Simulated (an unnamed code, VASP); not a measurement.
# BN: VASP beside the unnamed code, part 2 of 2

One calculation is typed for both programs; each brings its own data sets and cutoff. How far apart do they land? The cell is taken from a series of VASP runs on this material, whose earlier steps may have relaxed, scaled or displaced it; both programs get it as it stands.

VASP 6.6.1 and the unnamed code.

So far. Step 2 (VASP: band structure, HSE06): The run ends at a pressure of 0.24 GPa.

## 3. The unnamed code: band structure, HSE06

Level of this step: the unnamed code beside VASP: Kohn-Sham DFT, plane waves, HSE06 (unnamed code).

The unnamed code runs on its default PAW (the set named soft_2) files.

The same cell, functional, mesh and smearing now go to the unnamed code, which takes its cutoff from its data sets.

File input.yaml:

```yaml
crystal:
  lattice:
    - [2.49824, 0.0, 0.0]
    - [-1.24912, 2.163539, 0.0]
    - [0.0, 0.0, 6.6357]
  atoms:
    - { symbol: B, position: [0.333333, 0.666667, 0.25] }
    - { symbol: B, position: [0.666667, 0.333333, 0.75] }
    - { symbol: "N", position: [0.333333, 0.666667, 0.75] }
    - { symbol: "N", position: [0.666667, 0.333333, 0.25] }
hamiltonian:
  xc: { exchange: pbe, correlation: pbe, exx: { coeff: 0.25, omega: 0.2 } }
  pseudopotentials: { kind: paw }
kpoints:
  mp_grid: { grid: [6, 6, 2] }
  band_path:
    path:
      - [0.0, 0.0, 0.0]
      - [0.42857, 0.0, 0.0]
      - [0.5, 0.0, 0.0]
      - [0.40476, 0.19048, 0.0]
      - [0.35714, 0.28571, 0.0]
      - [0.19048, 0.19048, 0.0]
      - [0.0, 0.0, 0.07143]
      - [0.0, 0.0, 0.5]
      - [0.42857, 0.0, 0.5]
      - [0.38095, 0.2381, 0.5]
      - [0.19048, 0.19048, 0.5]
      - [0.5, 0.0, 0.35714]
      - [0.33333, 0.33333, 0.0]
      - [0.33333, 0.33333, 0.5]
    npoints: 1
scf:
  occupations: { method: gaussian, width: 0.02 }
  n_extra_bands: 8
output:
  forces: true
  stress: true
  eigenvalues: true
```

The run is started by

```sh
dft run input.yaml --threads 4 --pin off --max-ram 9216MiB --backend cpu --events-out ev --progress --plain --runs-dir out
```

Numbers of over 12 decimals in the logs are rounded to 6 here.

What it wrote:

```text
Warning: the atoms were moved onto the symmetric positions of the space group found under crystal.symmetry.tolerance 1.0e-5 (fractional; no operation is sought that the atoms, as they stand in a round, miss by more than twice it, and no atom is moved by as much as it), and the run uses the moved positions. Before a round's move an operation carried an atom to 2.50e-6 Å from where it should land, the largest such dist [...]
Warning: output.stress: scf.convergence.dr2_threshold = 1e-7 eV (the SCF's general default) is looser than the 4e-10 eV advised for a printed stress (1e-10 eV for each atom of the cell: 4). What an SCF threshold leaves in a stress goes as its square root, and in the free energy as the threshold itself, and one threshold admits the most on a small cell: [figures from the program's tests cut] Set scf.convergence.dr2_threshold to 4e-10 eV or tighter. The threshold is an SCF's pass mark: one that does not reach it within its budget of iterations ends unconverged, or closes short of it on a stop that the run arms, and scf.convergence.dr2_threshold's page says what that costs each kind of run
Warning: output.stress: scf.exx.energy_threshold = 1e-6 eV is looser than the 4e-8 eV advised for a stress under a hybrid functional (1e-8 eV for each atom of the cell: 4). Every SCF of the exchange loop can meet its threshold on dr2 while the loop round them stops early: no threshold on dr2 bounds what that leaves in the stress. Set scf.exx.energy_threshold to 4e-8 eV or tighter. The threshold is the loop's pass mark: a loop that does not reach it within its budget of cycles ends unconverged, and scf.exx.energy_threshold's page has the law
scf.n_extra_bands = 8 over 8 filled bands (N_el = 16.0): the run solves 16 bands
Engine: dft, aarch64-unknown-linux-gnu
Pseudopotentials: kind: paw
Pseudopotential: B, paw, valence charge 3, recommended cutoff 420 eV (normal), B.paw
Pseudopotential: N, paw, valence charge 5, recommended cutoff 420 eV (normal), N.paw
Functional definition: unnamed
  parameter a_1 = 0.25
  parameter omega_1 = 0.2/angstrom
  exchange = pbe_x + (-a_1)*pbe_x_sr(omega_1) + a_1*exact_x_sr(omega_1)
  correlation = pbe_c
Crystal: 4 atoms, lattice volume = 35.866 Å³
Basis set: ecut = 420 eV, 689 PW (Γ), exchange–correlation on 36×36×90 points (8 copies of the dense FFT grid, shifted against one another)
Bands: 16, of which v1, the nominal top of the filled ones, is band 8 counted from 1 (7 counted from 0)
Symmetry: 24 space group operations
Space group: P63/mmc (ITA 194), of the structure as read, at distance tolerance 3.3e-5 Å
k-points: 14 of 72
Non-local potential: B, projectors of the file, l = 0: 2, l = 1: 2, l = 2: 1
Non-local potential: N, projectors of the file, l = 0: 2, l = 1: 2, l = 2: 1
PAW form: soft (Blöchl's): semilocal exchange-correlation on the pseudo side does not see the compensation charge
PAW frozen core: B, regenerated for the run's functional, and the local potential with it (the file was generated under x = pbe(κ = 0.804, μ = 0.219515), c = pbe(β = 0.066725))
PAW frozen core: N, regenerated for the run's functional, and the local potential with it (the file was generated under x = pbe(κ = 0.804, μ = 0.219515), c = pbe(β = 0.066725))
PAW one-centre angular grid: B, 110 points (default); XC on 64 Gauss nodes
PAW one-centre angular grid: N, 110 points (default); XC on 64 Gauss nodes
Initial density: superposition of atomic densities (neutral atoms: chi_scale 0, normalization atom), corrected by the library's trained network
Initial wavefunctions: pseudopotential atomic-orbital guess
Functional: x = pbe(κ = 0.804, μ = 0.219515), c = pbe(β = 0.066725), warm-up for x = pbe(κ = 0.804, μ = 0.219515) + 0.25 (exact − pbe) at short range (hse, ω = 0.2 Å⁻¹), c = pbe(β = 0.066725)
SCF iter   1: F=—  HF=-1084.797344 eV  |F-HF|=—  |Δ(HF+E_count)|=         —  Δρ=1.52e-3  dr2=2.40e-4  ethr=1.77e-3  ⟨swp⟩=2.2  Hψ=1534  notcnv=0
preconditioner: auto → none  [insulator: Δε(μ)=4.288 eV  Ē_g=18.740 eV  σ=0.020 eV  W_gap=1.00  n_scr=4 (ndim 8)  ℏωp=24.8 eV  f_vac=0.022  D(μ)=0.00/eV (n_scr^D=0)]
SCF iter   2: F=-1084.798708 eV  HF=-1084.798347 eV  |F-HF|=3.61e-4  |Δ(HF+E_count)|=   1.00e-3  Δρ=7.36e-4  dr2=3.95e-5  ethr=1.50e-6  ⟨swp⟩=3.5  Hψ=500  notcnv=0  defer=2
SCF 1 stopped early in 2 iterations: F = -1084.798708 eV  dr2 = 3.95e-5
  greatest PAW one-centre occupation: 0.798 electrons in one spin orbital (limit 2), on the N atom at site 3 (counted from 0), in its partial waves of l = 0
Initial density: handed on by an earlier stage of this run
Initial wavefunctions: those handed on with the density
Functional: x = pbe(κ = 0.804, μ = 0.219515) + 0.25 (exact − pbe) at short range (hse, ω = 0.2 Å⁻¹), c = pbe(β = 0.066725)
Exchange kernel: α = 0.2500, screened, ω = 0.2000 Å⁻¹, Wigner–Seitz truncation, v(0) = 1089.3636 eV·Å³, q-mesh 6×6×2, nearest image of the exchange supercell L = 13.27 Å, pair-density grid 15×15×32, without the augmentation charges, whose exchange is taken in its separable form by FFT convolution over the k-point mesh (sized by the pseudopotential files, 15×15×45 at the most), smooth part of the exact exchange by density-matrix convolution
Frozen-core exchange: fock
SCF iter   1: F=—  HF=-1085.044141 eV  |F-HF|=—  |Δ(HF+E_count)|=         —  Δρ=7.78e-3  dr2=1.42e-2  ethr=2.47e-6  ⟨swp⟩=6.6  Hψ=1093  notcnv=0
preconditioner: auto → none  [insulator: Δε(μ)=5.624 eV  Ē_g=21.158 eV  σ=0.020 eV  W_gap=1.00  n_scr=4 (ndim 8)  ℏωp=24.8 eV  f_vac=0.020  D(μ)=0.00/eV (n_scr^D=0)]
SCF iter   2: F=—  HF=-1085.039401 eV  |F-HF|=—  |Δ(HF+E_count)|=   4.74e-3  Δρ=3.64e-3  dr2=2.37e-3  ethr=2.47e-6  ⟨swp⟩=3.6  Hψ=621  notcnv=0
SCF iter   3: F=—  HF=-1085.044306 eV  |F-HF|=—  |Δ(HF+E_count)|=   4.91e-3  Δρ=1.72e-3  dr2=9.18e-4  ethr=2.47e-6  ⟨swp⟩=3.3  Hψ=523  notcnv=0  defer=1
iter 4 solved again at ethr=6.39e-8 eV; its pass at ethr=2.47e-6 eV (dr2=1.02e-5 eV) is discarded
SCF iter   4: F=—  HF=-1085.044027 eV  |F-HF|=—  |Δ(HF+E_count)|=   2.79e-4  Δρ=2.31e-4  dr2=2.60e-5  ethr=6.39e-8  ⟨swp⟩=2.1  Hψ=822  notcnv=0
SCF iter   5: F=—  HF=-1085.044112 eV  |F-HF|=—  |Δ(HF+E_count)|=   8.50e-5  Δρ=2.34e-4  dr2=1.66e-5  ethr=6.39e-8  ⟨swp⟩=3.1  Hψ=426  notcnv=0  defer=1
SCF iter   6: F=-1085.044108 eV  HF=-1085.044108 eV  |F-HF|=3.40e-9  |Δ(HF+E_count)|=   4.53e-6  Δρ=2.64e-5  dr2=1.43e-6  ethr=6.39e-8  ⟨swp⟩=2.7  Hψ=365  notcnv=0
SCF 2 stopped early in 6 iterations: F = -1085.044108 eV  dr2 = 1.43e-6
  greatest PAW one-centre occupation: 0.800 electrons in one spin orbital (limit 2), on the N atom at site 3 (counted from 0), in its partial waves of l = 0
hybrid outer 1: dexx = +6.231e-3 eV, tail = 1.28e-5 eV
Exchange kernel: α = 0.2500, screened, ω = 0.2000 Å⁻¹, Wigner–Seitz truncation, v(0) = 1089.3636 eV·Å³, q-mesh 6×6×2, nearest image of the exchange supercell L = 13.27 Å, pair-density grid 15×15×32, without the augmentation charges, whose exchange is taken in its separable form by FFT convolution over the k-point mesh (sized by the pseudopotential files, 15×15×45 at the most), smooth part of the exact exchange by density-matrix convolution
Frozen-core exchange: fock
SCF iter   1: F=—  HF=-1085.044194 eV  |F-HF|=—  |Δ(HF+E_count)|=         —  Δρ=4.28e-5  dr2=3.96e-7  ethr=4.00e-7  ⟨swp⟩=4.2  Hψ=580  notcnv=0
preconditioner: auto → none  [insulator: Δε(μ)=5.628 eV  Ē_g=21.160 eV  σ=0.020 eV  W_gap=1.00  n_scr=4 (ndim 8)  ℏωp=24.8 eV  f_vac=0.021  D(μ)=0.00/eV (n_scr^D=0)]
SCF iter   2: F=—  HF=-1085.044194 eV  |F-HF|=—  |Δ(HF+E_count)|=   6.19e-8  Δρ=1.14e-5  dr2=1.05e-7  ethr=1.99e-9  ⟨swp⟩=3.0  Hψ=420  notcnv=0
SCF iter   3: F=-1085.044194 eV  HF=-1085.044194 eV  |F-HF|=9.51e-10  |Δ(HF+E_count)|=   1.12e-7  Δρ=4.68e-6  dr2=2.95e-9  ethr=6.67e-11  ⟨swp⟩=3.8  Hψ=544  notcnv=0  defer=1
SCF 3 converged in 3 iterations: F = -1085.044194 eV  dr2 = 2.95e-9
  Residual-converged pass: ⟨swp⟩=2.5  Hψ=347  notcnv=0  max |occ|·‖R‖ = 2.4e-6 eV (tolerance 2.4e-6 eV)  dr2=2.93e-9  dr2_onsite=4.49e-10  max |Δocc| = 0.0e0
hybrid outer 2: dexx = +1.660e-7 eV, tail = 1.02e-8 eV, Δε = 2.02e-3 eV (about 6.90e-5 eV left of the loop's levels)
NSCF: frozen V_eff on 14 k-points
hybrid SCF converged: 2 outer / 9 inner (+2 warm-up), last move |dexx| = 1.66e-7 eV, tail = 1.02e-8 eV
Stability not checked: this state was not tested for a lower state beside it, because the functional holds exact exchange (a hybrid, or Hartree-Fock), whose exchange loop this test does not read (fock_operator; see scf.lower_state_search)
Free energy (F): -1085.044194 eV
Frozen-core exchange: fock
Harris-Foulkes:  -1085.044194 eV  (|F-HF|=9.51e-10)
Internal energy: -1085.044194 eV  (E = F + TS)
E sigma→0 (E₀):  -1085.044194 eV
Fermi energy:    6.780941 eV
--- Per-component energies (eV) ---
  E_band       = -62.667078
  E_kinetic    = 367.684957
  E_local      = -692.063947  (includes V_loc(G=0)·N_el)
  E_nonlocal   = 113.816765
  E_hartree    = 224.067201
  E_xc         = -149.166485
  E_vxc        = -183.336278  (∫ρ·V_xc dr)
  E_exx        = -39.083319  (= α·E_x^exact, valence–valence)
  E_paw        = -410.298915  (= ΣΔE_a)
  E_vpaw       = -38.736240  (= ΣTr[D̂ρ^β])
  E_aug_tail   = 0.000197  (compensation charges beyond the density's cutoff)
  E_ewald      = -499.931203
  E_core_change = -0.069446  (= ΣΔE_core)
  E_smearing   = -0.000000  (= −TS)
  E_closure    = -0.000000  (closes the sum)
  Σ components = -1085.044194   (vs F -1085.044194, Δ=0.00e0)
--- Forces (eV/Å), atoms counted from 1 ---
  atom   1  B      0.00000000    -0.00000000    -0.00000000
  atom   2  B      0.00000000     0.00000000     0.00000000
  atom   3  N      0.00000000    -0.00000000    -0.00000000
  atom   4  N      0.00000000     0.00000000     0.00000000
  max |Σ_I F_I| component: 9.25e-18 eV/Å
--- Stress (GPa, compression-positive) ---
       -1.197761      -0.000000       0.000000
        0.000000      -1.197761      -0.000000
        0.000000      -0.000000       2.497879
  P = ⅓ Tr σ = 0.0341 GPa (0.341 kbar)
--- Band table (eV; the first three rows and the last of 14) ---
  k-point 0: bands = [... 4 lower, 2.3935, 2.3935, 2.4346, 2.4346, 10.4311, 16.0656, 17.3711, 17.3711, ... 4 higher]
  k-point 1: bands = [... 4 lower, 2.4137, 2.4137, 2.4137, 2.4137, 12.9955, 12.9955, 17.4400, 17.4400, ... 4 higher]
  k-point 2: bands = [... 4 lower, 0.2455, 0.2925, 1.4261, 1.4796, 11.3591, 15.6051, 16.7298, 17.2109, ... 4 higher]
  k-point 13: bands = [... 4 lower, -3.9995, -3.9995, 3.9672, 3.9672, 10.0635, 10.0635, 17.3219, 17.3219, ... 4 higher]
```

Elapsed: 11 s, on 4 threads of Arm Neoverse V2, shared host; peak memory 0.55 GiB.

## 4. Side by side

Known differences besides the potentials themselves: exact exchange at q = 0 is treated differently, which shows on coarse meshes; VASP keeps PBE cores, the unnamed code makes them for the functional; the cutoff is 420 eV in the unnamed code and 520 eV in VASP; VASP takes a coarser grid for exact exchange (PRECFOCK = Fast). Total energies have different zeros and are not compared.

The two programs side by side:

| quantity | unnamed code | VASP | difference |
| --- | --- | --- | --- |
| pressure (GPa) | 0.03 | 0.24 | -0.21 |
| pressure without the unnamed code's Pulay correction (GPa) | -0.44 | 0.24 | -0.68 |
| gap over the path points (eV) | 5.594 | 5.585 | +0.009 |

Levels at points of the path, from each program's valence-band top (eV; 4 filled, then empty):

| k (reciprocal lattice) | unnamed code | VASP |
| --- | --- | --- |
| 0.000 0.000 0.000 | -1.61 -1.61 -1.57 -1.57 6.43 12.06 13.37 | -1.60 -1.60 -1.56 -1.56 6.43 12.07 13.35 |
| 0.429 0.000 0.000 | -4.56 -4.49 -2.17 -0.79 6.23 7.65 10.78 | -4.55 -4.48 -2.17 -0.79 6.22 7.64 10.78 |
| 0.500 0.000 0.000 | -4.67 -4.60 -1.58 -0.52 5.59 7.11 11.12 | -4.66 -4.59 -1.58 -0.52 5.58 7.10 11.12 |
| 0.405 0.190 0.000 | -6.50 -6.41 -0.96 -0.15 5.95 6.87 13.25 | -6.49 -6.41 -0.96 -0.15 5.94 6.86 13.25 |
| 0.357 0.286 0.000 | -7.75 -7.70 -0.36 0.00 6.18 6.49 12.21 | -7.74 -7.70 -0.36 0.00 6.18 6.48 12.21 |
| 0.190 0.190 0.000 | -5.05 -4.99 -3.77 -1.89 9.18 9.41 9.78 | -5.05 -4.99 -3.77 -1.89 9.17 9.41 9.78 |
| 0.000 0.000 0.071 | -1.61 -1.61 -1.57 -1.57 6.50 11.96 13.37 | -1.60 -1.60 -1.56 -1.56 6.50 11.96 13.35 |
| 0.000 0.000 0.500 | -1.59 -1.59 -1.59 -1.59 8.99 8.99 13.44 | -1.58 -1.58 -1.58 -1.58 9.00 9.00 13.42 |
| 0.429 0.000 0.500 | -4.52 -4.52 -1.49 -1.49 6.70 6.70 11.57 | -4.51 -4.51 -1.49 -1.49 6.69 6.69 11.57 |
| 0.381 0.238 0.500 | -7.14 -7.14 -0.29 -0.29 6.16 6.16 13.74 | -7.14 -7.14 -0.29 -0.29 6.15 6.15 13.74 |

Among the levels compared at these points, filled levels agree within 10 meV and empty ones within 20 meV. The unnamed code's pressure holds a Pulay correction of 0.47 GPa; VASP's holds none.

## 5. Results

```json
{
 "difference in gap over the path points (band structure, HSE06)": "0.0093 eV"
}
```

**Reading.** The difference in gap over the path points is 0.0093 eV (band structure, HSE06), within the 0.08 eV picked in this series as the mark of a large difference. Such differences can come from data sets, numerical settings and the points named under the comparisons, not from the functional's error against experiment.

[Lines on the potential files, build, host, timing and source positions are cut from VASP's logs without a mark.]

[Logs are printed without paths, hosts, clocks, repeated set-up lines and the standing remarks that a program may print on its own settings, such as how far it seeks lower states.]

[Hosts, paths, dates, database ids (printed as entryN), source tags and the programs' standing remarks are cut or masked in the printed files.]
